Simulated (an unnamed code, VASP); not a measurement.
# Cross-check of TeO2 between VASP and the unnamed code

Aim: how closely do two programs agree when they are given the same cell, functional and k mesh? Of the first pair: The cell is taken from a series of runs on this material, whose earlier steps may have relaxed, scaled, displaced or heated it; both programs get it as it stands.

Method: plane waves, with VASP 6.6.1 beside it; PBE with D3(BJ), BLYP with D3(BJ) and RPBE, in the unnamed code.

### 1. Set-up

It takes space group P4_12_12 (No. 92, tetragonal). The conventional cell has a = 4.796 Å, b = 4.796 Å, c = 7.626 Å, α = 90.00°, β = 90.00°, γ = 90.00°. Nearest to Te lie 4 O at 1.92 to 2.09 Å. Nearest to O lie 2 Te at 1.92 to 2.09 Å. Farther neighbours and most contacts between anions are not listed.

### 2. The unnamed code: relaxation of cell and atoms, PBE with D3(BJ)

The unnamed code runs on its default PAW (the set named soft_2) files.

The relaxed volume is the usual yardstick between codes: in a stiff, nearly cubic crystal its relative difference is about their pressure difference at one cell divided by the bulk modulus.

File input.yaml:

```yaml
crystal:
  lattice:
    - [4.796, 0.0, 0.0]
    - [0.0, 4.796, 0.0]
    - [0.0, 0.0, 7.626]
  atoms:
    - { symbol: Te, position: [0.02, 0.02, 0.0] }
    - { symbol: Te, position: [0.48, 0.52, 0.25] }
    - { symbol: Te, position: [0.98, 0.98, 0.5] }
    - { symbol: Te, position: [0.52, 0.48, 0.75] }
    - { symbol: O, position: [0.142, 0.268, 0.182] }
    - { symbol: O, position: [0.232, 0.642, 0.432] }
    - { symbol: O, position: [0.858, 0.732, 0.682] }
    - { symbol: O, position: [0.768, 0.358, 0.932] }
    - { symbol: O, position: [0.642, 0.232, 0.568] }
    - { symbol: O, position: [0.732, 0.858, 0.318] }
    - { symbol: O, position: [0.358, 0.768, 0.068] }
    - { symbol: O, position: [0.268, 0.142, 0.818] }
kpoints:
  mp_grid: { grid: [4, 4, 4] }
hamiltonian:
  xc: pbe
  dispersion: d3bj
scf:
  occupations: { method: gaussian, width: 0.02 }
output:
  forces: true
  stress: true
  eigenvalues: true
relax:
  adjacent_minimum: "off"
  f_tol: 0.005
  max_steps: 60
  cell: { stress_tol: 0.03 }
```

Run with:

```sh
$ dft run input.yaml --threads 8 --pin off --max-ram 16384MiB --backend cpu --events-out ev --progress --plain --runs-dir out
```

Numbers of over 12 decimals in the logs are rounded to 6 here.

The program printed:

```text
Engine: dft, aarch64-unknown-linux-gnu
Pseudopotentials: kind: paw
Pseudopotential: Te, paw, valence charge 16, recommended cutoff 420 eV (normal), Te.paw
Pseudopotential: O, paw, valence charge 6, recommended cutoff 420 eV (normal), O.paw
Functional definition: PBE
  parameter kappa = 0.804
  parameter beta = 0.066725
  exchange = pbe_x(kappa = kappa, mu = beta*pi^2/3)
  correlation = pbe_c(beta = beta)
Crystal: 12 atoms, lattice volume = 175.410 Å³
Basis set: ecut = 420 eV, 3341 PW (Γ), exchange–correlation on 72×72×108 points (8 copies of the dense FFT grid, shifted against one another)
Bands: 68, of which v1, the nominal top of the filled ones, is band 56 counted from 1 (55 counted from 0)
Symmetry: 8 space group operations
Space group: P41212 (ITA 92), of the structure as read, at distance tolerance 5.6e-5 Å
k-points: 18 of 64
Non-local potential: Te, projectors of the file, l = 0: 2, l = 1: 2, l = 2: 2, l = 3: 2
Non-local potential: O, projectors of the file, l = 0: 2, l = 1: 2, l = 2: 1
PAW form: soft (Blöchl's): semilocal exchange-correlation on the pseudo side does not see the compensation charge
PAW one-centre angular grid: Te, 590 points (default); XC on 64 Gauss nodes
PAW one-centre angular grid: O, 110 points (default); XC on 64 Gauss nodes
Initial density: superposition of atomic densities (neutral atoms: chi_scale 0, normalization atom), corrected by the library's trained network
Initial wavefunctions: pseudopotential atomic-orbital guess
Functional: x = pbe(κ = 0.804, μ = 0.219515), c = pbe(β = 0.066725)
SCF iter   1: F=—  HF=-32453.602900 eV  |F-HF|=—  |Δ(HF+E_count)|=         —  Δρ=2.38e-3  dr2=3.24e-3  ethr=1.77e-3  ⟨swp⟩=6.0  Hψ=4950  notcnv=0
preconditioner: auto → Resta (q_TF=auto, 2.532 Å⁻¹)  ε∞=4.6  [insulator: Δε(μ)=2.907 eV  Ē_g=12.463 eV  σ=0.020 eV  W_gap=1.00  n_scr=46 (ndim 8)  ℏωp=23.8 eV  f_vac=0.045  D(μ)=0.00/eV (n_scr^D=0)  ε∞_Penn≈4.6]
SCF iter   2: F=—  HF=-32453.605419 eV  |F-HF|=—  |Δ(HF+E_count)|=   2.52e-3  Δρ=1.23e-3  dr2=8.72e-4  ethr=2.90e-6  ⟨swp⟩=3.0  Hψ=2787  notcnv=0  defer=114
SCF iter   3: F=—  HF=-32453.606818 eV  |F-HF|=—  |Δ(HF+E_count)|=   1.40e-3  Δρ=4.99e-4  dr2=1.90e-4  ethr=7.79e-7  ⟨swp⟩=2.2  Hψ=1682  notcnv=0  defer=114
SCF iter   4: F=—  HF=-32453.607181 eV  |F-HF|=—  |Δ(HF+E_count)|=   3.62e-4  Δρ=1.07e-4  dr2=1.58e-5  ethr=1.69e-7  ⟨swp⟩=2.0  Hψ=1756  notcnv=0  defer=114
SCF iter   5: F=—  HF=-32453.607298 eV  |F-HF|=—  |Δ(HF+E_count)|=   1.17e-4  Δρ=6.64e-5  dr2=5.25e-6  ethr=1.41e-8  ⟨swp⟩=2.0  Hψ=2116  notcnv=0  defer=114
SCF iter   6: F=—  HF=-32453.607301 eV  |F-HF|=—  |Δ(HF+E_count)|=   3.46e-6  Δρ=9.56e-6  dr2=1.63e-7  ethr=4.69e-9  ⟨swp⟩=2.0  Hψ=2116  notcnv=0  defer=114
SCF iter   7: F=-32453.607301 eV  HF=-32453.607301 eV  |F-HF|=8.00e-11  |Δ(HF+E_count)|=   1.73e-7  Δρ=3.04e-6  dr2=1.25e-8  ethr=8.93e-11  ⟨swp⟩=9.2  Hψ=5099  notcnv=0
SCF 1 converged in 7 iterations: F = -32453.607301 eV  dr2 = 1.25e-8
  greatest PAW one-centre occupation: 0.998 electrons in one spin orbital (limit 2), on the Te atom at site 0 (counted from 0), in its partial waves of l = 2
relax step   1: F+E_penalty+E_count = -32453.60730119 eV  Δ(F+E_penalty+E_count) = +0.000e0 eV  max|allowed force component| = 5.427e-1 eV/Å  Δτ_max = 0.0000 Å  P = +1.722 GPa  Ω = 175.410 Å³  (7 SCF iters, dr2 threshold 1.00e-7 eV, accepted)
[...]
relax step   9: F+E_penalty+E_count = -32453.87129178 eV  Δ(F+E_penalty+E_count) = +9.230e-4 eV  max|allowed force component| = 9.159e-4 eV/Å  Δτ_max = 0.0021 Å  P = +0.010 GPa  Ω = 178.150 Å³  energy of the carried Pulay correction = -1.181e-3 eV  (5 SCF iters, dr2 threshold 6.40e-8 eV, accepted)
[...]
relax step  10: F+E_penalty+E_count = -32453.87229651 eV  Δ(F+E_penalty+E_count) = -1.005e-3 eV  max|allowed force component| = 9.766e-4 eV/Å  Δτ_max = 0.0000 Å  P = +0.014 GPa  Ω = 178.150 Å³  stress off target by 2.14e-2 GPa  SCF on the basis re-selected at this cell (its energy is not comparable with the rows above)  (6 SCF iters)
basis re-selected at this cell: Δ(F+E_penalty+E_count) = -1.005e-3 eV, ΔP = +0.005 GPa vs the last step (what re-selecting the basis moved, of the pressure what is left beyond the Pulay correction that the steps carried, after the strain that the cell walked since its last selection, with what the two solves' SCF thresholds leave and, on support functions, any second-order correction that the steps lacked; it is no m [...]
SCF converged after 6 iterations
Free energy (F): -32453.872297 eV
Harris-Foulkes:  -32453.872297 eV  (|F-HF|=7.28e-12)
Internal energy: -32453.872297 eV  (E = F + TS)
E sigma→0 (E₀):  -32453.872297 eV
Fermi energy:    9.401603 eV
--- Per-component energies (eV) ---
  E_band       = -1096.149707
  E_kinetic    = 2126.050254
  E_local      = -7630.738412  (includes V_loc(G=0)·N_el)
  E_nonlocal   = -857.749364
  E_hartree    = 4119.838338
  E_xc         = -1086.689911
  E_vxc        = -1168.618407  (∫ρ·V_xc dr)
  E_paw        = -19914.069310  (= ΣΔE_a)
  E_vpaw       = -1804.789220  (= ΣTr[D̂ρ^β])
  E_aug_tail   = 0.018845  (compensation charges beyond the density's cutoff)
  E_ewald      = -9207.865279
  E_disp       = -2.667457  (pairwise vdW)
  E_smearing   = -0.000000  (= −TS)
  E_closure    = -0.000000  (closes the sum)
  Σ components = -32453.872297   (vs F -32453.872297, Δ=0.00e0)
--- Forces (eV/Å), atoms counted from 1 ---
  atom   1  Te     0.00097660     0.00097660     0.00000000
  atom   2  Te    -0.00097660     0.00097660    -0.00000000
  atom   3  Te    -0.00097660    -0.00097660    -0.00000000
  atom   4  Te     0.00097660    -0.00097660     0.00000000
  atom   5  O     -0.00000671    -0.00083784     0.00025942
  atom   6  O      0.00083784    -0.00000671     0.00025942
  atom   7  O      0.00000671     0.00083784     0.00025942
  atom   8  O     -0.00083784     0.00000671     0.00025942
  atom   9  O     -0.00000671     0.00083784    -0.00025942
  atom  10  O      0.00083784     0.00000671    -0.00025942
  atom  11  O      0.00000671    -0.00083784    -0.00025942
  atom  12  O     -0.00083784    -0.00000671    -0.00025942
  max |Σ_I F_I| component: 1.98e-17 eV/Å
--- Stress (GPa, compression-positive) ---
        0.021386       0.000000       0.000000
        0.000000       0.021386      -0.000000
        0.000000      -0.000000       0.000499
  P = ⅓ Tr σ = 0.0144 GPa (0.144 kbar)
--- Band table (eV; the first three rows and the last of 18) ---
  k-point 0: bands = [... 52 lower, 7.0461, 7.0461, 7.2935, 7.6957, 11.2088, 12.1185, 12.1185, 12.6097, ... 8 higher]
  k-point 1: bands = [... 52 lower, 7.2047, 7.3238, 7.3865, 7.7518, 11.3656, 11.9047, 12.6080, 12.6536, ... 8 higher]
  k-point 2: bands = [... 52 lower, 7.2845, 7.2845, 7.7054, 7.7054, 11.8266, 11.8266, 12.3615, 12.3615, ... 8 higher]
  k-point 17: bands = [... 52 lower, 7.3434, 7.3434, 7.3434, 7.3434, 12.0900, 12.0900, 12.0900, 12.0900, ... 8 higher]
--- Relaxed structure (8 steps of the walk, 8 accepted, 2 SCFs on fresh bases) ---
  F+E_penalty+E_count = -32453.87229651 eV   max|allowed force component| = 9.766e-4 eV/Å   (the final SCF, on the basis selected at the relaxed cell)
  cell:  # Å, volume = 178.1503 Å³
    - [4.862210, 0, -2.601297980761757e-19]
    - [0, 4.862210, 0]
    - [-4.1362590494764565e-19, 0, 7.535624]
  atoms:
    - { symbol: Te, position: [0.021999, 0.021999, -4.258678252063739e-19] }
    - { symbol: Te, position: [0.478001, 0.521999, 0.25] }
    - { symbol: Te, position: [0.978001, 0.978001, 0.5] }
    - { symbol: Te, position: [0.521999, 0.478001, 0.75] }
    - { symbol: O, position: [0.140951, 0.251251, 0.192310] }
    - { symbol: O, position: [0.248749, 0.640951, 0.442310] }
    - { symbol: O, position: [0.859049, 0.748749, 0.692310] }
    - { symbol: O, position: [0.751251, 0.359049, 0.942310] }
    - { symbol: O, position: [0.640951, 0.248749, 0.557690] }
    - { symbol: O, position: [0.748749, 0.859049, 0.307690] }
    - { symbol: O, position: [0.359049, 0.751251, 0.057690] }
    - { symbol: O, position: [0.251251, 0.140951, 0.807690] }
```

Wall time 34 s (8 threads of Arm Neoverse V1, shared host); peak memory 0.94 GiB.

In the SCF lines HF is the Harris–Foulkes energy and dr2 the Hartree energy of the density residual, in eV; the loop may stop once dr2 is under the threshold and the program's other checks hold. Hψ counts applications of the Hamiltonian.

(Part 1 of 3 ends here.)

[Lines on the potential files, build, host, timing and source positions are cut from VASP's logs without a mark.]

[Logs are printed without paths, hosts, clocks, repeated set-up lines and the standing remarks that a program may print on its own settings, such as how far it seeks lower states.]

[Hosts, paths, dates, database ids (printed as entryN), source tags and the programs' standing remarks are cut or masked in the printed files.]

[VASP runs that did not converge can be left out without a line of their own.]
